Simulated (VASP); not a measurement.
# CaBi3 (Pm-3m) in VASP: single point with PBEsol

Aim: the single point of CaBi3 with PBEsol.

Program: VASP 6.6.1. These are calculated values, not measurements. Logs are shortened: lines on timing, memory, paths and dates and some standing lists are left out, and cuts for length are marked.

## (1) The cell of the first run

It takes space group Pm-3m (No. 221, cubic). The conventional cell has a = 4.972 Å, b = 4.972 Å, c = 4.972 Å, α = 90.00°, β = 90.00°, γ = 90.00°. Within 4.6 Å of Ca (site symmetry m-3m) lie 12 Bi at 3.52 Å. Within 4.6 Å of Bi (site symmetry 4/mmm) lie 4 Ca at 3.52 Å and 8 Bi at 3.52 Å.

## (2) Single point, PBEsol

The input, INCAR:

```
SYSTEM = CaBi3
PREC = Accurate
ENCUT = 500
EDIFF = 1E-6
ISMEAR = -1
SIGMA = 0.1
LREAL = .FALSE.
LASPH = .TRUE.
NELM = 120
ALGO = Normal
ISIF = 2
LWAVE = .FALSE.
LCHARG = .TRUE.
GGA = PS
LELF = .TRUE.
LVHAR = .TRUE.
NBANDS = 36
GGA_COMPAT = .FALSE.
```

The input, KPOINTS:

```
regular mesh
0
G
  5 5 5
  0 0 0
```

The input, POSCAR:

```
CaBi3
1.0
    4.9720590600      0.0000000000      0.0000000000
    0.0000000000      4.9720590600      0.0000000000
    0.0000000000      0.0000000000      4.9720590600
Ca Bi
1 3
Direct
    0.5000000000      0.5000000000      0.5000000000
    0.5000000000      0.0000000000      0.0000000000
    0.0000000000      0.5000000000      0.0000000000
    0.0000000000      0.0000000000      0.5000000000
```

Potentials or basis: VASP PAW PBE potentials, release 64 (Ca_sv, Bi_d).

The run is started by

```
> cat potpaw_PBE.64/Ca_sv/POTCAR potpaw_PBE.64/Bi_d/POTCAR > POTCAR
> mpirun -np 1 vasp_std > vasp.out
```

OUTCAR:

```text
SYSTEM = CaBi3
   PREC = Accurate
   ENCUT = 500
   EDIFF = 1E-6
   ISMEAR = -1
   LREAL = .FALSE.
   LASPH = .TRUE.
   NELM = 120
   ISIF = 2
   GGA = PS

 ion  position               nearest neighbor table
   1  0.500  0.500  0.500-   2 3.52   3 3.52   4 3.52   2 3.52   3 3.52   2 3.52   4 3.52   2 3.52
                             3 3.52   4 3.52   3 3.52   4 3.52
   2  0.500  0.000  0.000-   1 3.52   3 3.52   4 3.52   1 3.52   4 3.52   1 3.52   3 3.52   1 3.52
                             3 3.52   4 3.52   4 3.52   3 3.52
   3  0.000  0.500  0.000-   1 3.52   2 3.52   4 3.52   1 3.52   4 3.52   2 3.52   4 3.52   4 3.52
                             1 3.52   2 3.52   1 3.52   2 3.52
   4  0.000  0.000  0.500-   1 3.52   2 3.52   3 3.52   2 3.52   3 3.52   1 3.52   3 3.52   3 3.52
                             1 3.52   2 3.52   2 3.52   1 3.52

  LATTYP: Found a simple cubic cell.
 ALAT       =     4.9720590600

  Lattice vectors:

 A1 = (   4.9720590600,   0.0000000000,   0.0000000000)
 A2 = (   0.0000000000,   4.9720590600,   0.0000000000)
 A3 = (   0.0000000000,   0.0000000000,   4.9720590600)

Analysis of symmetry for initial positions (statically):
=====================================================================
 Subroutine PRICEL returns:
 Original cell was already a primitive cell.

 Routine SETGRP: Setting up the symmetry group for a
 simple cubic supercell.

 Subroutine GETGRP returns: Found 48 space group operations
 (whereof 48 operations were pure point group operations)
 out of a pool of 48 trial point group operations.

The static configuration has the point symmetry O_h .

Analysis of symmetry for dynamics (positions and initial velocities):
=====================================================================
 Subroutine PRICEL returns:
 Original cell was already a primitive cell.

 Routine SETGRP: Setting up the symmetry group for a
 simple cubic supercell.

 Subroutine GETGRP returns: Found 48 space group operations
 (whereof 48 operations were pure point group operations)
 out of a pool of 48 trial point group operations.

The dynamic configuration has the point symmetry O_h .

 Subroutine INISYM returns: Found 48 space group operations
 (whereof 48 operations are pure point group operations),
 and found     1 'primitive' translations

----------------------------------------------------------------------------------------

[... 78 lines left out ...]
   LASPH  =      T    aspherical Exc in radial PAW
   ENCUT  =  500.0 eV  36.75 Ry    6.06 a.u.   9.07  9.07  9.07*2*pi/ulx,y,z
   NELM   =    120;   NELMIN=  2; NELMDL= -5     # of ELM steps
   EDIFF  = 0.1E-05   stopping-criterion for ELM
   LREAL  =      F    real-space projection
   EDIFFG = 0.1E-04   stopping-criterion for IOM
   NSW    =      0    number of steps for IOM
   IBRION =     -1    ionic relax: 0-MD 1-quasi-New 2-CG
   NFREE  =      0    steps in history (QN), initial steepest desc. (CG)
   ISIF   =      2    stress and relaxation
   ISYM   =      2    0-nonsym 1-usesym 2-fastsym
   POTIM  = 0.5000    time-step for ionic-motion
   TEBEG  =    0.0;   TEEND  =   0.0 temperature during run
   PSTRESS=    0.0 pullay stress
   NELECT =      55.0000    total number of electrons
   NUPDOWN=      -1.0000    fix difference up-down
   EMIN   =  10.00;   EMAX   =-10.00  energy-range for DOS
   EFERMI =   0.00;   METHOD = LEGACY
   ISMEAR =    -1;   SIGMA  =   0.10  broadening in eV -4-tet -1-fermi 0-gaus
   EFERMI_NEDOS =   21; number of points for ismear=-14 and -15
   IALGO  =     38    algorithm
   IMIX   =      4    mixing-type and parameters
     AMIX     =   0.40;   BMIX     =  1.00
     AMIX_MAG =   1.60;   BMIX_MAG =  1.00
  volume/ion in A,a.u.               =      30.73       207.37
  Fermi-wavevector in a.u.,A,eV,Ry     =   1.252159  2.366237 21.332601  1.567902
  Thomas-Fermi vector in A             =   2.386072
   LORBIT       =      0    0 simple, 1 ext, 2 COOP (PROOUT), +10 PAW based schemes
   GGA     = PS    functional components
   LHFCALC =     F    Hartree Fock is set to
   AEXX    =    0.0000 exact exchange contribution
   IVDW    =     0    specifies the selected vdW correction
   LEPSILON=     F    determine dielectric tensor
   LRPA    =     F    only Hartree local field effects (RPA)
 non-spin polarized calculation
  energy-cutoff  :      500.00
  volume of cell :      122.92
 maximum number of plane-waves:      3143
   NGX = 19   NGY = 19   NGZ = 19

 number of electron      54.9999982 magnetization

 Free energy of the ion-electron system (eV)
  ---------------------------------------------------
  ext. energy  EPLUGINS =         0.00000000
  ---------------------------------------------------
  free energy    TOTEN  =       -16.80458388 eV

  energy without entropy =      -16.72188468  energy(sigma->0) =      -16.76323428

 E-fermi :   6.7022     XC(G=0): -10.0645

 val. band max:        6.6036100853   @ k =   0.4000   0.4000   0.2000
 cond. band min:       6.7333730071   @ k =   0.4000   0.2000   0.2000
 fundamental gap:      0.1297629218
 Fermi energy:         6.7021594103

 k-point     1 :       0.0000    0.0000    0.0000
  band No.  band energies     occupation
      1     -34.7463      2.00000
      2     -16.0618      2.00000
      3     -16.0618      2.00000
      4     -16.0618      2.00000
      5     -16.0533      2.00000
      6     -15.9563      2.00000
[... 379 lines left out ...]
     35       9.9524      0.00000
     36      11.1258      0.00000

------------------------ aborting loop because EDIFF is reached ----------------------------------------

  FORCE on cell =-STRESS in cart. coord.  units (eV):
  Direction    XX          YY          ZZ          XY          YZ          ZX
  --------------------------------------------------------------------------------------
  -------------------------------------------------------------------------------------
  Total       -1.3006104     -1.3006104     -1.3006104      0.0000000      0.0000000     -0.0000000
  in kB      -16.9530945    -16.9530945    -16.9530945      0.0000000      0.0000000     -0.0000000
  external PRESSURE =     -16.9530945 kB  Pullay stress =       0.0000000 kB

 VOLUME and BASIS-vectors are now :
 -----------------------------------------------------------------------------
  energy-cutoff  :      500.00
  volume of cell :      122.92
      direct lattice vectors                 reciprocal lattice vectors
     4.972059060  0.000000000  0.000000000     0.201123918  0.000000000  0.000000000
     0.000000000  4.972059060  0.000000000     0.000000000  0.201123918  0.000000000
     0.000000000  0.000000000  4.972059060     0.000000000  0.000000000  0.201123918

 POSITION                                       TOTAL-FORCE (eV/Angst)
 -----------------------------------------------------------------------------------
      2.48603      2.48603      2.48603         0.000000      0.000000      0.000000
      2.48603      0.00000      0.00000         0.000000      0.000000      0.000000
      0.00000      2.48603      0.00000         0.000000      0.000000      0.000000
      0.00000      0.00000      2.48603         0.000000      0.000000      0.000000
 -----------------------------------------------------------------------------------
    total drift:                                0.000000      0.000000     -0.000000

  FREE ENERGIE OF THE ION-ELECTRON SYSTEM (eV)
  ---------------------------------------------------
  free  energy   TOTEN  =       -16.8045838824 eV

  energy  without entropy=      -16.7218846817  energy(sigma->0) =      -16.76323428
```

Wall time 45 s (1 thread of Intel Xeon 8259CL, shared host); peak memory 0.21 GiB.

Results:

| Item | Value |
| --- | --- |
| Free energy | -16.8046 eV |
| Pressure | -1.7 GPa |
| Band gap on the k mesh | zero (an odd number of electrons rules out a gap without spin polarisation) |

Caveat: the PAW data sets were made with another functional, which shifts forces and pressure a little; spin-orbit coupling is left out, which moves the levels of the heavy elements.
